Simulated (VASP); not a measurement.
# Mn3GaC: cell size and functional

Aim: relax Mn3GaC at several levels of theory and compare the cells. The starting structure is a measured crystal structure from the Crystallography Open Database. The first relaxation on each setting starts from this cell expanded by 3 % in volume.

Method: Kohn-Sham DFT with plane waves and PAW; PBEsol, LDA, PBE, PBEsol + D3(BJ), r2SCAN, r2SCAN + rVV10, rev-vdW-DF2 and RPBE, in VASP 6.6.1.

### 1. Set-up

It takes space group Pm-3m (No. 221, cubic). Conventional cell: a = 3.896 Å, b = 3.896 Å, c = 3.896 Å, α = 90.00°, β = 90.00°, γ = 90.00°. Nearest to Ga lie 12 Mn at 2.75 Å. Nearest to Mn lie 2 C at 1.95 Å and 8 Mn at 2.75 Å and 4 Ga at 2.75 Å. Nearest to C lie 6 Mn at 1.95 Å. Farther neighbours are not listed.

### 2. Relaxation with PBEsol

PBEsol restores the gradient expansion of exchange and is tuned for the cells of solids. This run starts from the cell of an earlier relaxation, which isn't shown; the restart sets up the plane waves anew.

File INCAR:

```
SYSTEM = Mn3GaC
PREC = Accurate
ENCUT = 520
EDIFF = 1E-06
NELM = 100
ISMEAR = 1
SIGMA = 0.15
LREAL = .FALSE.
ALGO = Normal
GGA = PS
NBANDS = 37
ISPIN = 2
MAGMOM = 0 4 -4 4 0
LMAXMIX = 4
LORBIT = 11
LWAVE = .FALSE.
LCHARG = .FALSE.
KPAR = 4
IBRION = 2
NSW = 50
ISIF = 3
EDIFFG = -0.004
```

File POSCAR:

```
Mn3GaC
1.0
    3.7370812163      0.0000000000      0.0000000000
    0.0000000000      3.7376690828      0.0000000000
    0.0000000000      0.0000000000      3.7370812163
Ga Mn C
1 3 1
Direct
    0.0000000000      0.0000000000      0.0000000000
    0.5000000000      0.5000000000      0.0000000000
    0.5000000000      0.0000000000      0.5000000000
    0.0000000000      0.5000000000      0.5000000000
    0.5000000000      0.5000000000      0.5000000000
```

File KPOINTS:

```
Automatic mesh
0
Gamma
8 8 8
0 0 0
```

Potentials, in the order of the species: Ga_d, Mn_pv and C (PBE family, release 64).

Run with:

```console
> mpirun -np 4 vasp_std
```

What it wrote:

```text
[banner, memory and clock lines left out]
running    4 mpi-ranks, on    1 nodes
 distrk:  each k-point on    1 cores,    4 groups
 distr:  one band on    1 cores,    1 groups

 POSCAR found type information on POSCAR GaMnC
 POSCAR found :  3 types and       5 ions
|                                                                             |
|               ----> ADVICE to this user running VASP <----                  |
|                                                                             |
|     You enforced a specific xc type in the INCAR file but a different       |
|     [... a line on the potential file left out ...]
|     I HOPE YOU KNOW WHAT YOU ARE DOING!                                     |
|                                                                             |

 LDA part: xc-table for (Slater+PW92), standard interpolation
 POSCAR, INCAR and KPOINTS ok, starting setup
 FFT: planning ... GRIDC
 FFT: planning ... GRID_SOFT
 FFT: planning ... GRID
 WAVECAR not read
 entering main loop
       N       E                     dE             d eps       ncg     rms          rms(c)
DAV:   1     0.613218774694E+03    0.61322E+03   -0.30602E+04 12430   0.247E+03
DAV:   2     0.158209058905E+02   -0.59740E+03   -0.57583E+03 11164   0.599E+02
DAV:   3    -0.468414562875E+02   -0.62662E+02   -0.60674E+02 11948   0.187E+02
DAV:   4    -0.495483677390E+02   -0.27069E+01   -0.26799E+01 12800   0.390E+01
DAV:   5    -0.496250856753E+02   -0.76718E-01   -0.76687E-01 12732   0.659E+00    0.420E+01
DAV:   6    -0.441446661757E+02    0.54804E+01   -0.73035E+01 13083   0.702E+01    0.171E+01
DAV:   7    -0.438979892679E+02    0.24668E+00   -0.20698E+01 11933   0.423E+01    0.176E+01
DAV:   8    -0.430090123232E+02    0.88898E+00   -0.97101E+00 12069   0.276E+01    0.879E+00
DAV:   9    -0.427652080132E+02    0.24380E+00   -0.86968E-01 12056   0.727E+00    0.281E+00
DAV:  10    -0.427347723858E+02    0.30436E-01   -0.16895E-01 12244   0.311E+00    0.105E+00
DAV:  11    -0.427306908663E+02    0.40815E-02   -0.12417E-02 12804   0.973E-01    0.461E-01
DAV:  12    -0.427304044709E+02    0.28640E-03   -0.22889E-03 14177   0.327E-01    0.138E-01
DAV:  13    -0.427304844085E+02   -0.79938E-04   -0.27377E-04 12701   0.119E-01    0.782E-02
DAV:  14    -0.427305132342E+02   -0.28826E-04   -0.13520E-04 14948   0.710E-02    0.305E-02
DAV:  15    -0.427305186375E+02   -0.54033E-05   -0.25206E-05 12568   0.299E-02    0.151E-02
DAV:  16    -0.427305189321E+02   -0.29456E-06   -0.29294E-06  8639   0.119E-02
   1 F= -.42730519E+02 E0= -.42732155E+02  d E =-.427305E+02  mag=     0.7285
[... from here on, the cycles between the ionic steps are left out ...]
   2 F= -.42728728E+02 E0= -.42729934E+02  d E =0.179119E-02  mag=     0.6293
   3 F= -.42764837E+02 E0= -.42766204E+02  d E =-.343184E-01  mag=     0.6751
   4 F= -.42764832E+02 E0= -.42766204E+02  d E =-.343130E-01  mag=     0.6764
   5 F= -.42765667E+02 E0= -.42766975E+02  d E =-.835277E-03  mag=     0.6747
   6 F= -.42765702E+02 E0= -.42767019E+02  d E =-.869573E-03  mag=     0.6745
   7 F= -.42765701E+02 E0= -.42767020E+02  d E =-.869196E-03  mag=     0.6749
   8 F= -.42765700E+02 E0= -.42767020E+02  d E =-.868200E-03  mag=     0.6749
   9 F= -.42765695E+02 E0= -.42767006E+02  d E =0.467935E-05  mag=     0.6729
  10 F= -.42765709E+02 E0= -.42767024E+02  d E =-.853522E-05  mag=     0.6740
 curvature:  -0.19 expect dE=-0.840E-06 dE for cont linesearch -0.374E-06
 ZBRENT: interpolating
 opt :   0.4308  next Energy=   -42.765709 (dE=-0.886E-05)
 bond charge predicted
       N       E                     dE             d eps       ncg     rms          rms(c)
DAV:   1    -0.427657153423E+02   -0.63070E-05   -0.90325E-05 11867   0.105E-01    0.239E-02
DAV:   2    -0.427657109642E+02    0.43781E-05   -0.50802E-05 11589   0.673E-02    0.167E-02
DAV:   3    -0.427657103399E+02    0.62433E-06   -0.16471E-05 11807   0.375E-02    0.176E-02
DAV:   4    -0.427657086063E+02    0.17336E-05   -0.73776E-06  9154   0.222E-02    0.404E-03
DAV:   5    -0.427657084561E+02    0.15020E-06   -0.32902E-07  5600   0.435E-03
  11 F= -.42765708E+02 E0= -.42767024E+02  d E =-.832323E-05  mag=     0.6738
 curvature:  -0.16 expect dE=-0.695E-06 dE for cont linesearch -0.362E-07
 trial: gam= 0.15018 g(F)=  0.603E-62 g(S)=  0.425E-05 ort =-0.360E-05 (trialstep = 0.774E+00)
 search vector abs. value=  0.449E-05
 reached required accuracy - stopping structural energy minimisation
```

Elapsed: 2.8 min, on 4 MPI ranks of Intel Xeon 6975P-C (Granite Rapids), shared host; peak memory 1.3 GiB.

Lines that name or quote the potential files are left out of all logs, and their timing lines are given in words.

OUTCAR, selected parts (step 2):

```text
ion  position               nearest neighbor table
   1  0.000  0.000  0.000-   3 2.64   3 2.64   3 2.64   3 2.64   4 2.64   2 2.64   4 2.64   4 2.64
                             2 2.64   4 2.64   2 2.64   2 2.64
   2  0.500  0.500  0.000-   5 1.87   5 1.87   4 2.64   4 2.64   4 2.64   4 2.64   3 2.64   1 2.64
                             3 2.64   3 2.64   1 2.64   3 2.64   1 2.64   1 2.64
   3  0.500  0.000  0.500-   5 1.87   5 1.87   1 2.64   1 2.64   1 2.64   1 2.64   2 2.64   4 2.64
                             2 2.64   2 2.64   4 2.64   4 2.64   2 2.64   4 2.64
   4  0.000  0.500  0.500-   5 1.87   5 1.87   2 2.64   2 2.64   2 2.64   2 2.64   1 2.64   3 2.64
                             1 2.64   1 2.64   3 2.64   1 2.64   3 2.64   3 2.64
   5  0.500  0.500  0.500-   2 1.87   4 1.87   2 1.87   4 1.87   3 1.87   3 1.87

  LATTYP: Found a simple tetragonal cell.
 ALAT       =     3.7370812163
 C/A-ratio  =     1.0001573063

 Subroutine GETGRP returns: Found 16 space group operations
 (whereof 16 operations were pure point group operations)

The static configuration has the point symmetry D_4h.

 Found     75 irreducible k-points:

   k-points           NKPTS =     75   k-points in BZ     NKDIM =     75   number of bands    NBANDS=     37

   dimension x,y,z NGX =    28 NGY =   28 NGZ =   28
   dimension x,y,z NGXF=    56 NGYF=   56 NGZF=   56

   ENCUT  =  520.0 eV  38.22 Ry    6.18 a.u.   6.95  6.95  6.95*2*pi/ulx,y,z

   NELECT =      56.0000    total number of electrons

 k-points in reciprocal lattice and weights: Automatic mesh
   0.00000000  0.00000000  0.00000000       0.002
   0.12500000  0.00000000  0.00000000       0.008
   0.25000000  0.00000000  0.00000000       0.008
   0.37500000  0.00000000  0.00000000       0.008
   0.50000000  0.00000000  0.00000000       0.004
   0.00000000  0.12500000  0.00000000       0.004
   0.12500000  0.12500000  0.00000000       0.016
   0.25000000  0.12500000  0.00000000       0.016
   0.37500000  0.12500000  0.00000000       0.016
[...]
0.50000000  0.37500000  0.50000000       0.004
   0.50000000  0.50000000  0.50000000       0.002

 average (electrostatic) potential at core
       1 -60.5013       2 -65.1575       3 -65.1816       4 -65.1575       5 -45.6475

 E-fermi :   9.2844

 spin component 1
 k-point     1 :       0.0000    0.0000    0.0000
  band No.  band energies     occupation
    ...
     23       6.2754      1.00000
     24       6.6762      1.00000
     25       8.3920      1.00000
     26       8.3920      1.00000
     27       8.7977      1.00002
     28       9.5678     -0.01123
     29       9.9586     -0.00000
     30      10.1144     -0.00000
     31      10.3866     -0.00000
     32      10.7575     -0.00000
    ...

 k-point     2 :       0.1250    0.0000    0.0000
  band No.  band energies     occupation
    ...
     23       6.4705      1.00000
     24       6.7094      1.00000
     25       8.3351      1.00000
     26       8.4925      1.00000
     27       8.7655      1.00001
     28       9.5702     -0.01073
     29       9.8176     -0.00000
     30      10.2162     -0.00000
     31      10.3465     -0.00000
     32      10.7491     -0.00000
    ...

 k-point     3 :       0.2500    0.0000    0.0000
  band No.  band energies     occupation
    ...
     23       6.5993      1.00000
     24       6.7159      1.00000
     25       8.1866      1.00000
     26       8.5107      1.00000
     27       8.7745      1.00001
     28       9.5086     -0.02788
     29       9.5582     -0.01346
     30      10.2154     -0.00000
     31      10.4971     -0.00000
     32      10.7356     -0.00000
    ...

 k-point     4 :       0.3750    0.0000    0.0000
  band No.  band energies     occupation
    ...
     23       6.6263      1.00000
     24       7.0579      1.00000
     25       8.0158      1.00000
     26       8.2740      1.00000
     27       9.0721      1.03121
     28       9.3734      0.08303
     29       9.4767     -0.03499
     30      10.0355     -0.00000
     31      10.7353     -0.00000
     32      10.7458     -0.00000
    ...

 k-point     5 :       0.5000    0.0000    0.0000
  band No.  band energies     occupation
    ...
     23       6.6237      1.00000
     24       7.2563      1.00000
     25       7.9351      1.00000
     26       8.1702      1.00000
     27       9.1938      0.92187
     28       9.3104      0.35538
     29       9.4684     -0.03546
     30       9.9497     -0.00000
     31      10.7409     -0.00000
     32      10.7441     -0.00000
    ...

 k-point     6 :       0.0000    0.1250    0.0000
  band No.  band energies     occupation
    ...
     24       6.8130      1.00000
     25       8.3880      1.00000
     26       8.3880      1.00000
     27       8.8000      1.00002
     28       9.1548      1.00461
     29       9.9168     -0.00000
     30      10.1146     -0.00000
     31      10.2631     -0.00000
     32      10.8748     -0.00000
     33      10.8748     -0.00000
    ...

  Total       -0.0128851      0.0104075     -0.0128851      0.0000000      0.0000000      0.0000000
  in kB       -0.3835994      0.3098394     -0.3835994      0.0000000      0.0000000      0.0000000
  external PRESSURE =      -0.1524532 kB  Pullay stress =       0.0000000 kB

  energy-cutoff  :      520.00
  volume of cell :       53.82
      direct lattice vectors                 reciprocal lattice vectors
     3.765078900  0.000000000  0.000000000     0.265598684  0.000000000  0.000000000
    -0.000000000  3.796390701  0.000000000    -0.000000000  0.263408084  0.000000000
     0.000000000  0.000000000  3.765078900     0.000000000  0.000000000  0.265598684

 POSITION                                       TOTAL-FORCE (eV/Angst)
 -----------------------------------------------------------------------------------
     -0.00000      3.79639      0.00000         0.000000      0.000000      0.000000
      1.88254      1.89820      0.00000        -0.000000      0.000000      0.000000
      1.88254      3.79639      1.88254         0.000000      0.000000      0.000000
      3.76508      1.89820      1.88254        -0.000000      0.000000      0.000000
      1.88254      1.89820      1.88254         0.000000      0.000000      0.000000
 -----------------------------------------------------------------------------------
    total drift:                                0.000000      0.000000      0.000000

  FREE ENERGIE OF THE ION-ELECTRON SYSTEM (eV)
  ---------------------------------------------------
  free  energy   TOTEN  =       -42.7657084561 eV

  energy  without entropy=      -42.7696537445  energy(sigma->0) =      -42.76702355

 reached required accuracy - stopping structural energy minimisation

 total charge
# of ion       s       p       d       tot
------------------------------------------
    1        0.866   0.850  10.012  11.728
    2        0.340   6.416   5.260  12.017
    3        0.338   6.411   5.229  11.979
    4        0.340   6.416   5.260  12.017
    5        0.906   1.625   0.000   2.531
--------------------------------------------------
tot          2.791  21.719  25.762  50.271

 magnetization (x)
# of ion       s       p       d       tot
------------------------------------------
    1       -0.007  -0.021   0.004  -0.025
    2        0.013   0.014   1.283   1.310
    3       -0.025  -0.025  -1.863  -1.913
    4        0.013   0.014   1.283   1.310
    5       -0.002  -0.015   0.000  -0.018
--------------------------------------------------
tot         -0.008  -0.033   0.706   0.665

[... 6 further parts left out ...]
```

Logs of long relaxations may skip ionic steps without a mark.

Another magnetic start on this crystal ends lower by 36 meV an atom at this level, with moments of up to 1.3 μB and 3.8 μB a cell; so the state that PBEsol gives here is not the lowest.

The PAW data sets were made with PBE, which is usual practice but a small mismatch for other functionals. The run keeps the 16 symmetry operations of its start, so it cannot find a distortion of lower symmetry.

With PBEsol the relaxed cell holds 10.763 Å³ an atom, -9.00 % against the measured cell.

### 3. Relaxation with LDA

LDA, the lowest rung, knows the local density alone. This run starts from the cell of an earlier relaxation, which isn't shown; the restart sets up the plane waves anew.

INCAR, as its differences from that of step 2:

```diff
@@ -9,3 +9,3 @@
 ALGO = Normal
-GGA = PS
+GGA = CA
 NBANDS = 37
```

POSCAR, as its differences from that of step 2:

```diff
@@ -2,5 +2,5 @@
 1.0
-    3.7370812163      0.0000000000      0.0000000000
-    0.0000000000      3.7376690828      0.0000000000
-    0.0000000000      0.0000000000      3.7370812163
+    3.7076359070      0.0000000000      0.0000000000
+    0.0000000000      3.7077005013      0.0000000000
+    0.0000000000      0.0000000000      3.7076359070
 Ga Mn C
```

KPOINTS is that of step 2.

The projector-augmented-wave data sets are Ga_d, Mn_pv and C (LDA family, release 64).

Run with:

```console
> mpirun -np 4 vasp_std
```

What it wrote:

```text
[banner, memory and clock lines left out]
running    4 mpi-ranks, on    1 nodes
[...]
LDA part: xc-table for (Slater(with rela. corr.)+CA(PZ))
 , standard interpolation
 POSCAR, INCAR and KPOINTS ok, starting setup
[...]
entering main loop
       N       E                     dE             d eps       ncg     rms          rms(c)
DAV:   1     0.616736193784E+03    0.61674E+03   -0.30468E+04 12417   0.247E+03
DAV:   2     0.151841198207E+02   -0.60155E+03   -0.57992E+03 11125   0.601E+02
DAV:   3    -0.483400569744E+02   -0.63524E+02   -0.61504E+02 11997   0.189E+02
DAV:   4    -0.510537262448E+02   -0.27137E+01   -0.26873E+01 12433   0.394E+01
[...]
DAV:  18    -0.445993848305E+02    0.84357E-04   -0.11337E-04 12030   0.710E-02    0.737E-02
DAV:  19    -0.445993985770E+02   -0.13747E-04   -0.13989E-05 10961   0.321E-02    0.746E-02
DAV:  20    -0.445993990880E+02   -0.51096E-06   -0.22974E-07  5851   0.379E-03
   1 F= -.44599399E+02 E0= -.44599137E+02  d E =-.445994E+02  mag=     0.4118
[... from here on, the cycles between the ionic steps are left out ...]
   2 F= -.44592333E+02 E0= -.44593422E+02  d E =0.706581E-02  mag=     0.6605
   3 F= -.44607228E+02 E0= -.44607475E+02  d E =-.782886E-02  mag=     0.6072
   4 F= -.44606313E+02 E0= -.44605672E+02  d E =-.691350E-02  mag=     0.1220
   5 F= -.44606130E+02 E0= -.44605532E+02  d E =0.182208E-03  mag=     0.1333
   6 F= -.44606379E+02 E0= -.44605657E+02  d E =-.660892E-04  mag=     0.0759
   7 F= -.44606379E+02 E0= -.44605652E+02  d E =-.664714E-04  mag=     0.0757
   8 F= -.44606384E+02 E0= -.44605632E+02  d E =-.485266E-05  mag=     0.0665
   9 F= -.44606385E+02 E0= -.44605626E+02  d E =-.572146E-05  mag=     0.0642
  10 F= -.44606391E+02 E0= -.44605592E+02  d E =-.624006E-05  mag=     0.0517
 trial-energy change:   -0.000006  1 .order   -0.000002   -0.000006    0.000002
 step:   0.3634(harm=  0.2933)  dis= 0.00000  next Energy=   -44.606391 (dE=-0.631E-05)
 reached required accuracy - stopping structural energy minimisation
```

The job ended after 4.1 min (4 MPI ranks; peak memory 1.2 GiB; 16 min of CPU time).

From OUTCAR (step 3):

```text
  Total       -0.0070083     -0.0103313     -0.0070083      0.0000000      0.0000000      0.0000000
  in kB       -0.2174150     -0.3205032     -0.2174150      0.0000000      0.0000000      0.0000000
  external PRESSURE =      -0.2517777 kB  Pullay stress =       0.0000000 kB

 POSITION                                       TOTAL-FORCE (eV/Angst)
 -----------------------------------------------------------------------------------
      0.00000     -0.00000      0.00000        -0.000000      0.000000      0.000000
      1.86142      1.86318      0.00000        -0.000000      0.000000      0.000000
      1.86142      3.72635      1.86142        -0.000000      0.000000      0.000000
      0.00000      1.86318      1.86142         0.000000      0.000000      0.000000
      1.86142      1.86318      1.86142        -0.000000      0.000000      0.000000
 -----------------------------------------------------------------------------------
    total drift:                                0.000000      0.000000      0.000000

  FREE ENERGIE OF THE ION-ELECTRON SYSTEM (eV)
  ---------------------------------------------------
  free  energy   TOTEN  =       -44.6063910258 eV

  energy  without entropy=      -44.6039927260  energy(sigma->0) =      -44.60559159

 magnetization (x)
# of ion       s       p       d       tot
------------------------------------------
    1       -0.005  -0.005  -0.001  -0.011
    2        0.008   0.006   0.725   0.739
    3       -0.015  -0.015  -1.381  -1.411
    4        0.008   0.006   0.725   0.739
    5       -0.000  -0.001   0.000  -0.002
--------------------------------------------------
tot         -0.005  -0.009   0.067   0.053

[... 2 parts as in an earlier step ...]

[... 2 further parts left out ...]
[key lines of the parts left out:]
E-fermi :   9.6755
```

With LDA the relaxed cell holds 10.329 Å³ an atom, -12.67 % against the measured cell. That is -4.03 % from PBEsol.

(Part 1 of 3 ends here.)

[Lines on the potential files, build, host, timing and source positions are cut from VASP's logs without a mark.]

[Logs are printed without paths, hosts, clocks, repeated set-up lines and the standing remarks that a program may print on its own settings, such as how far it seeks lower states.]

[Hosts, paths, dates, database ids (printed as entryN), source tags and the programs' standing remarks are cut or masked in the printed files.]
